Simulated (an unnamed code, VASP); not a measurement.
**Mg3Sb2: VASP beside the unnamed code**

One calculation is typed for both programs; each brings its own data sets. How far apart do they land? The structure shown comes from an earlier run, which isn't shown and may have moved the atoms alone.

Main program and level: unnamed code; plane waves, with VASP 6.6.1 beside it; LDA.

## 1. Starting point

It takes space group P-3m1 (No. 164, trigonal). Conventional cell: a = 4.502 Å, b = 4.502 Å, c = 7.112 Å, α = 90.00°, β = 90.00°, γ = 120.00°. Nearest to Mg lie 4 Sb at 2.79 to 2.90 Å. Nearest to Mg lie 6 Sb at 3.05 Å. Sb has 7 Mg at 2.79 to 3.05 Å nearest. Farther neighbours are not listed.

## 2. The unnamed code: elastic constants, LDA

The unnamed code runs on its PAW soft_1 files.

Elastic constants are differences of stresses under small strains, so they test the stress and the mesh.

File input.yaml:

```yaml
crystal:
  lattice:
    - [4.5018329681, 0.0, 0.0]
    - [-2.2509164841, 3.898701714, 0.0]
    - [0.0, 0.0, 7.1124780566]
  atoms:
    - { symbol: Mg, position: [0.3333333333, 0.6666666667, 0.6322358469] }
    - { symbol: Mg, position: [0.6666666667, 0.3333333333, 0.3677641531] }
    - { symbol: Mg, position: [0.0, 0.0, 0.0] }
    - { symbol: Sb, position: [0.3333333333, 0.6666666667, 0.2241132818] }
    - { symbol: Sb, position: [0.6666666667, 0.3333333333, 0.7758867182] }
kpoints:
  mp_grid: { grid: [6, 6, 4] }
hamiltonian:
  xc: lda
  pseudopotentials: { kind: paw, paw: { folder: soft_1 }, xc_functional: pbe }
scf:
  occupations: { method: gaussian, width: 0.01 }
output:
  forces: true
  stress: true
  eigenvalues: true
basis:
  ecutwfc: 260.0
elastic:
  mode: relaxed_ion
  stencil: two_point
```

The run is started by

```bash
dft run input.yaml --threads 4 --pin off --max-ram 8192MiB --backend cpu --events-out ev --progress --plain --runs-dir out
```

Numbers of over 12 decimals in the logs are rounded to 6 here.

The log of the run:

```text
Warning: basis.ecutwfc = 260 eV is below the records' recommended 420 eV, and the density's cutoff is lower with it unless basis.ecutrho_ratio is high enough to keep the records' density cutoff: compare with a run at a higher cutoff
Engine: dft, x86_64-unknown-linux-gnu
Pseudopotentials: kind: paw
Pseudopotential: Mg, paw, valence charge 10, recommended cutoff 420 eV (normal), soft_1/Mg.paw
Pseudopotential: Sb, paw, valence charge 15, recommended cutoff 420 eV (normal), soft_1/Sb.paw
Functional definition: SPW92
  exchange = slater_x
  correlation = pw_c
Crystal: 5 atoms, lattice volume = 124.833 Å³
Basis set: ecut = 260 eV, 1177 PW (Γ)
Bands: 36, of which v1, the nominal top of the filled ones, is band 30 counted from 1 (29 counted from 0)
Symmetry: 12 space group operations
Space group: P-3m1 (ITA 164), of the structure as read, at distance tolerance 5.0e-5 Å
k-points: 24 of 144
Non-local potential: Mg, projectors of the file, l = 0: 3, l = 1: 2, l = 2: 1
Non-local potential: Sb, projectors of the file, l = 0: 2, l = 1: 2, l = 2: 2, l = 3: 1
PAW form: soft (Blöchl's): semilocal exchange-correlation on the pseudo side does not see the compensation charge
PAW frozen core: Mg, regenerated for the run's functional, and the local potential with it (the file was generated under x = pbe(κ = 0.804, μ = 0.219515), c = pbe(β = 0.066725))
PAW frozen core: Sb, regenerated for the run's functional, and the local potential with it (the file was generated under x = pbe(κ = 0.804, μ = 0.219515), c = pbe(β = 0.066725))
PAW one-centre angular grid: Mg, 110 points (default); XC on 64 Gauss nodes
PAW one-centre angular grid: Sb, 590 points (default); XC on 64 Gauss nodes
Initial density: superposition of atomic densities (chi_scale 0.1, normalization cell, long waves kept (reshape's long-wave potential 0.06 eV rms))
Initial wavefunctions: pseudopotential atomic-orbital guess
Functional: x = slater, c = lda
SCF iter   1: F=—  HF=-18377.772991 eV  |F-HF|=—  |Δ(HF+E_count)|=         —  Δρ=2.78e-2  dr2=1.25e0  ethr=3.10e-3  ⟨swp⟩=7.4  Hψ=4050  notcnv=0
preconditioner: auto → Resta (q_TF=auto, 2.415 Å⁻¹)  ε∞=4.3  [insulator: Δε(μ)=0.121 eV  Ē_g=7.354 eV  σ=0.010 eV  W_gap=1.00  n_scr=34 (ndim 8)  ℏωp=13.3 eV  f_vac=0.001  D(μ)=0.00/eV (n_scr^D=0)  ε∞_Penn≈4.3]
SCF iter   2: F=—  HF=-18377.506679 eV  |F-HF|=—  |Δ(HF+E_count)|=   2.66e-1  Δρ=1.41e-2  dr2=2.37e-1  ethr=2.08e-3  ⟨swp⟩=3.2  Hψ=1594  notcnv=0  defer=38
SCF iter   3: F=—  HF=-18377.502156 eV  |F-HF|=—  |Δ(HF+E_count)|=   4.52e-3  Δρ=4.29e-3  dr2=2.62e-2  ethr=3.95e-4  ⟨swp⟩=3.0  Hψ=1331  notcnv=0  defer=38
SCF iter   4: F=—  HF=-18377.501710 eV  |F-HF|=—  |Δ(HF+E_count)|=   4.45e-4  Δρ=5.72e-4  dr2=5.65e-4  ethr=4.36e-5  ⟨swp⟩=2.0  Hψ=1120  notcnv=0  defer=38
SCF iter   5: F=—  HF=-18377.501851 eV  |F-HF|=—  |Δ(HF+E_count)|=   1.41e-4  Δρ=1.32e-4  dr2=3.56e-5  ethr=9.42e-7  ⟨swp⟩=2.0  Hψ=1021  notcnv=0  defer=38
SCF iter   6: F=—  HF=-18377.501858 eV  |F-HF|=—  |Δ(HF+E_count)|=   6.98e-6  Δρ=4.11e-5  dr2=3.01e-6  ethr=5.93e-8  ⟨swp⟩=2.0  Hψ=1479  notcnv=0  defer=38
SCF iter   7: F=—  HF=-18377.501856 eV  |F-HF|=—  |Δ(HF+E_count)|=   2.74e-6  Δρ=8.71e-6  dr2=1.07e-7  ethr=5.02e-9  ⟨swp⟩=2.0  Hψ=1558  notcnv=0  defer=38
SCF iter   8: F=—  HF=-18377.501856 eV  |F-HF|=—  |Δ(HF+E_count)|=   5.86e-9  Δρ=1.95e-6  dr2=9.23e-9  ethr=1.78e-10  ⟨swp⟩=2.0  Hψ=1546  notcnv=0  defer=38
SCF iter   9: F=—  HF=-18377.501856 eV  |F-HF|=—  |Δ(HF+E_count)|=   2.09e-9  Δρ=5.35e-7  dr2=3.81e-10  ethr=1.54e-11  ⟨swp⟩=2.0  Hψ=1474  notcnv=0  defer=38
SCF iter  10: F=—  HF=-18377.501856 eV  |F-HF|=—  |Δ(HF+E_count)|=  2.18e-11  Δρ=9.60e-8  dr2=1.29e-11  ethr=6.35e-13 (applied; sched 1.00e-12)  ⟨swp⟩=2.0  Hψ=1258  notcnv=0  defer=38
SCF iter  11: F=—  HF=-18377.501856 eV  |F-HF|=—  |Δ(HF+E_count)|=    0.00e0  Δρ=2.21e-8  dr2=5.94e-13  ethr=2.15e-14 (applied; sched 1.00e-12)  ⟨swp⟩=2.0  Hψ=1533  notcnv=0  defer=38
SCF iter  12: F=-18377.501856 eV  HF=-18377.501856 eV  |F-HF|=0.00e0  |Δ(HF+E_count)|=  7.28e-12  Δρ=5.91e-9  dr2=4.41e-14  ethr=1.00e-12  ⟨swp⟩=9.8  Hψ=3844  notcnv=0
SCF 1 converged in 12 iterations: F = -18377.501856 eV  dr2 = 4.41e-14
  greatest PAW one-centre occupation: 1.003 electrons in one spin orbital (limit 2), on the Mg atom at site 1 (counted from 0), in its partial waves of l = 1
relax step   1: F+E_penalty+E_count = -18377.50185555 eV  Δ(F+E_penalty+E_count) = +0.000e0 eV  max|allowed force component| = 9.298e-4 eV/Å  Δτ_max = 0.0000 Å  (12 SCF iters, accepted)
[...]
relax step   2: F+E_penalty+E_count = -18377.50218019 eV  Δ(F+E_penalty+E_count) = -1.307e-5 eV  max|allowed force component| = 6.006e-5 eV/Å  Δτ_max = 0.0017 Å  (8 SCF iters, accepted)
[...]
relax step   3: F+E_penalty+E_count = -18377.50218019 eV  Δ(F+E_penalty+E_count) = -1.357e-9 eV  max|allowed force component| = 9.649e-6 eV/Å  Δτ_max = 0.0000 Å  (5 SCF iters, accepted)
iter 1 solved again at ethr=1.00e-12 eV; its pass at ethr=3.10e-3 eV (dr2=2.45e-14 eV) is discarded
SCF iter   1: F=—  HF=-18377.502180 eV  |F-HF|=—  |Δ(HF+E_count)|=         —  Δρ=3.15e-9  dr2=1.77e-14  ethr=1.00e-12  ⟨swp⟩=2.7  Hψ=7045  notcnv=0
SCF iter   2: F=-18377.502180 eV  HF=-18377.502180 eV  |F-HF|=7.28e-12  |Δ(HF+E_count)|=  7.28e-12  Δρ=1.92e-9  dr2=6.55e-15  ethr=1.00e-12  ⟨swp⟩=4.6  Hψ=5588  notcnv=0
SCF 29 converged in 2 iterations: F = -18377.502180 eV  dr2 = 6.55e-15
SCF converged after 10 iterations
Free energy (F): -18377.501856 eV
Harris-Foulkes:  -18377.501856 eV  (|F-HF|=7.28e-12)
Internal energy: -18377.501856 eV  (E = F + TS)
E sigma→0 (E₀):  -18377.501856 eV
Fermi energy:    7.832460 eV
--- Per-component energies (eV) ---
  E_band       = -1409.875907
  E_kinetic    = 552.513974
  E_local      = -8434.556967  (includes V_loc(G=0)·N_el)
  E_nonlocal   = 1374.188507
  E_hartree    = 3128.460008
  E_xc         = -277.633483
  E_vxc        = -287.325223  (∫ρ·V_xc dr)
  E_paw        = -9638.899162  (= ΣΔE_a)
  E_vpaw       = -871.616827  (= ΣTr[D̂ρ^β])
  E_aug_tail   = 0.000614  (compensation charges beyond the density's cutoff)
  E_ewald      = -5083.144407
  E_core_change = 1.569060  (= ΣΔE_core)
  E_smearing   = -0.000000  (= −TS)
  E_closure    = -0.000000  (closes the sum)
  Σ components = -18377.501856   (vs F -18377.501856, Δ=0.00e0)
--- Forces (eV/Å), atoms counted from 1 ---
  atom   1  Mg    -0.00000000    -0.00000000     0.00000799
  atom   2  Mg     0.00000000     0.00000000    -0.00000799
  atom   3  Mg     0.00000000     0.00000000    -0.00000000
  atom   4  Sb     0.00000000     0.00000000     0.00004509
  atom   5  Sb    -0.00000000    -0.00000000    -0.00004509
  max |Σ_I F_I| component: 3.70e-17 eV/Å
--- Stress (GPa, compression-positive) ---
       -0.008148      -0.000000       0.000000
       -0.000000      -0.008148      -0.000000
        0.000000      -0.000000      -0.020715
  P = ⅓ Tr σ = -0.0123 GPa (-0.123 kbar)
--- Band table (eV; the first three rows and the last of 24) ---
  k-point 0: bands = [... 26 lower, 6.5803, 7.3212, 7.3212, 7.7485, 8.9024, 8.9457, 10.7985, 10.7985, ... 2 higher]
  k-point 1: bands = [... 26 lower, 6.6821, 6.6821, 7.2088, 7.2088, 9.1130, 9.7100, 10.5580, 10.5580, ... 2 higher]
  k-point 2: bands = [... 26 lower, 6.9305, 6.9305, 6.9420, 6.9420, 9.4895, 9.6373, 10.4348, 10.4348, ... 2 higher]
  k-point 23: bands = [... 26 lower, 3.5362, 4.2521, 6.7090, 6.7090, 9.4974, 9.4974, 10.2293, 10.3674, ... 2 higher]
--- Elastic constants: 3 strain directions × 2 members + reference (group order 12) ---
  dense FFT box of the reference and of every strained cell: 24×24×40
  strains applied: 11, 33, 23; error gains: componentwise 1.00 (the most a stress slope's error grows in a printed constant), spectral 1.41 (1 for all six strains in a standard setting)
  reference relaxed by the batch: 3 steps; max|allowed force component| 9.30e-4 eV/Å at the deck's positions, 4.51e-5 at the last accepted step, 4.51e-5 by the solve of record
  largest displacement 2.2e-4 Å; the constants are those of the deck's cell at these positions:
  atoms:
    - { symbol: Mg, position: [0.333333, 0.666667, 0.632205] }
    - { symbol: Mg, position: [0.666667, 0.333333, 0.367795] }
    - { symbol: Mg, position: [0, 0, 0] }
    - { symbol: Sb, position: [0.333333, 0.666667, 0.224111] }
    - { symbol: Sb, position: [0.666667, 0.333333, 0.775889] }
  C = ∂σ_k/∂η_j (tension-positive GPa; Voigt order 11 22 33 23 13 12):
        85.611     42.831     26.864      4.876     -0.000     -0.000
        42.831     85.611     26.864     -4.876      0.000      0.000
        25.731     25.731     86.565      0.000     -0.000      0.000
         4.831     -4.831      0.000     19.965      0.000      0.000
        -0.000      0.000      0.000     -0.000     19.965      4.831
        -0.000     -0.000     -0.000      0.000      4.876     21.390
  reference stress σ⁰ (GPa):      0.008      0.008      0.021      0.000     -0.000      0.000
  C* (energy form; C + prestress term) asymmetry max|C*_kj − C*_jk| = 1.121e0 GPa — a small one proves nothing (zero by symmetry where the batch's group is 432, −43m or m−3m); a large one is finite-difference/SCF noise where every solve meets its electron count
  moduli (Voigt/Reuss/Hill, GPa): K = 49.85/49.57/49.71   G = 23.09/21.21/22.15   E = 57.86   ν = 0.306
  mechanically stable: yes (min eigenvalue of sym C = 15.77 GPa)
  strain η (Voigt 11):  stress-route row diagonal C_11 = 85.61 GPa, energy-path curvature d²(F+E_count+ΔE)/dδ²/Ω₀ = 136.90 GPa
         δ    σ_11 (GPa)             F (eV)   n_scf  n_hpsi   n_pw
    -2.000e-3      -0.1655      -18377.5001218       2   13466   1200   relax 4 steps, max|allowed force component| 1.89e-5 eV/Å
     2.000e-3       0.1769      -18377.5035129       2   13573   1205   relax 3 steps, max|allowed force component| 1.13e-6 eV/Å
  strain η (Voigt 33):  stress-route row diagonal C_33 = 86.56 GPa, energy-path curvature d²(F+E_count+ΔE)/dδ²/Ω₀ = 111.86 GPa
         δ    σ_33 (GPa)             F (eV)   n_scf  n_hpsi   n_pw
    -2.000e-3      -0.1550      -18377.5020257       2    6849   1200   relax 3 steps, max|allowed force component| 3.16e-7 eV/Å
     2.000e-3       0.1913      -18377.5029527       2    6879   1204   relax 3 steps, max|allowed force component| 9.66e-7 eV/Å
  strain η (Voigt 23):  stress-route row diagonal C_44 = 19.97 GPa, energy-path curvature d²(F+E_count+ΔE)/dδ²/Ω₀ = 37.93 GPa
         δ    σ_23 (GPa)             F (eV)   n_scf  n_hpsi   n_pw
    -2.000e-3      -0.0396      -18377.5021768       2   13503   1204   relax 3 steps, max|allowed force component| 2.16e-5 eV/Å
     2.000e-3       0.0403      -18377.5021802       2   13449   1204   relax 3 steps, max|allowed force component| 9.65e-6 eV/Å
```

The job ended after 54 s (4 threads of Intel Xeon at 2.50GHz (Skylake/Cascade Lake), shared host; peak memory 0.45 GiB).

In the SCF lines HF is the Harris–Foulkes energy and dr2 the Hartree energy of the density residual, in eV; the loop may stop once dr2 is under the threshold and the program's other checks hold. Hψ counts applications of the Hamiltonian.

(Continued in part 2 of 2.)

[Lines on the potential files, build, host, timing and source positions are cut from VASP's logs without a mark.]

[Logs are printed without paths, hosts, clocks, repeated set-up lines and the standing remarks that a program may print on its own settings, such as how far it seeks lower states.]

[Hosts, paths, dates, database ids (printed as entryN), source tags and the programs' standing remarks are cut or masked in the printed files.]

[VASP runs that did not converge can be left out without a line of their own.]
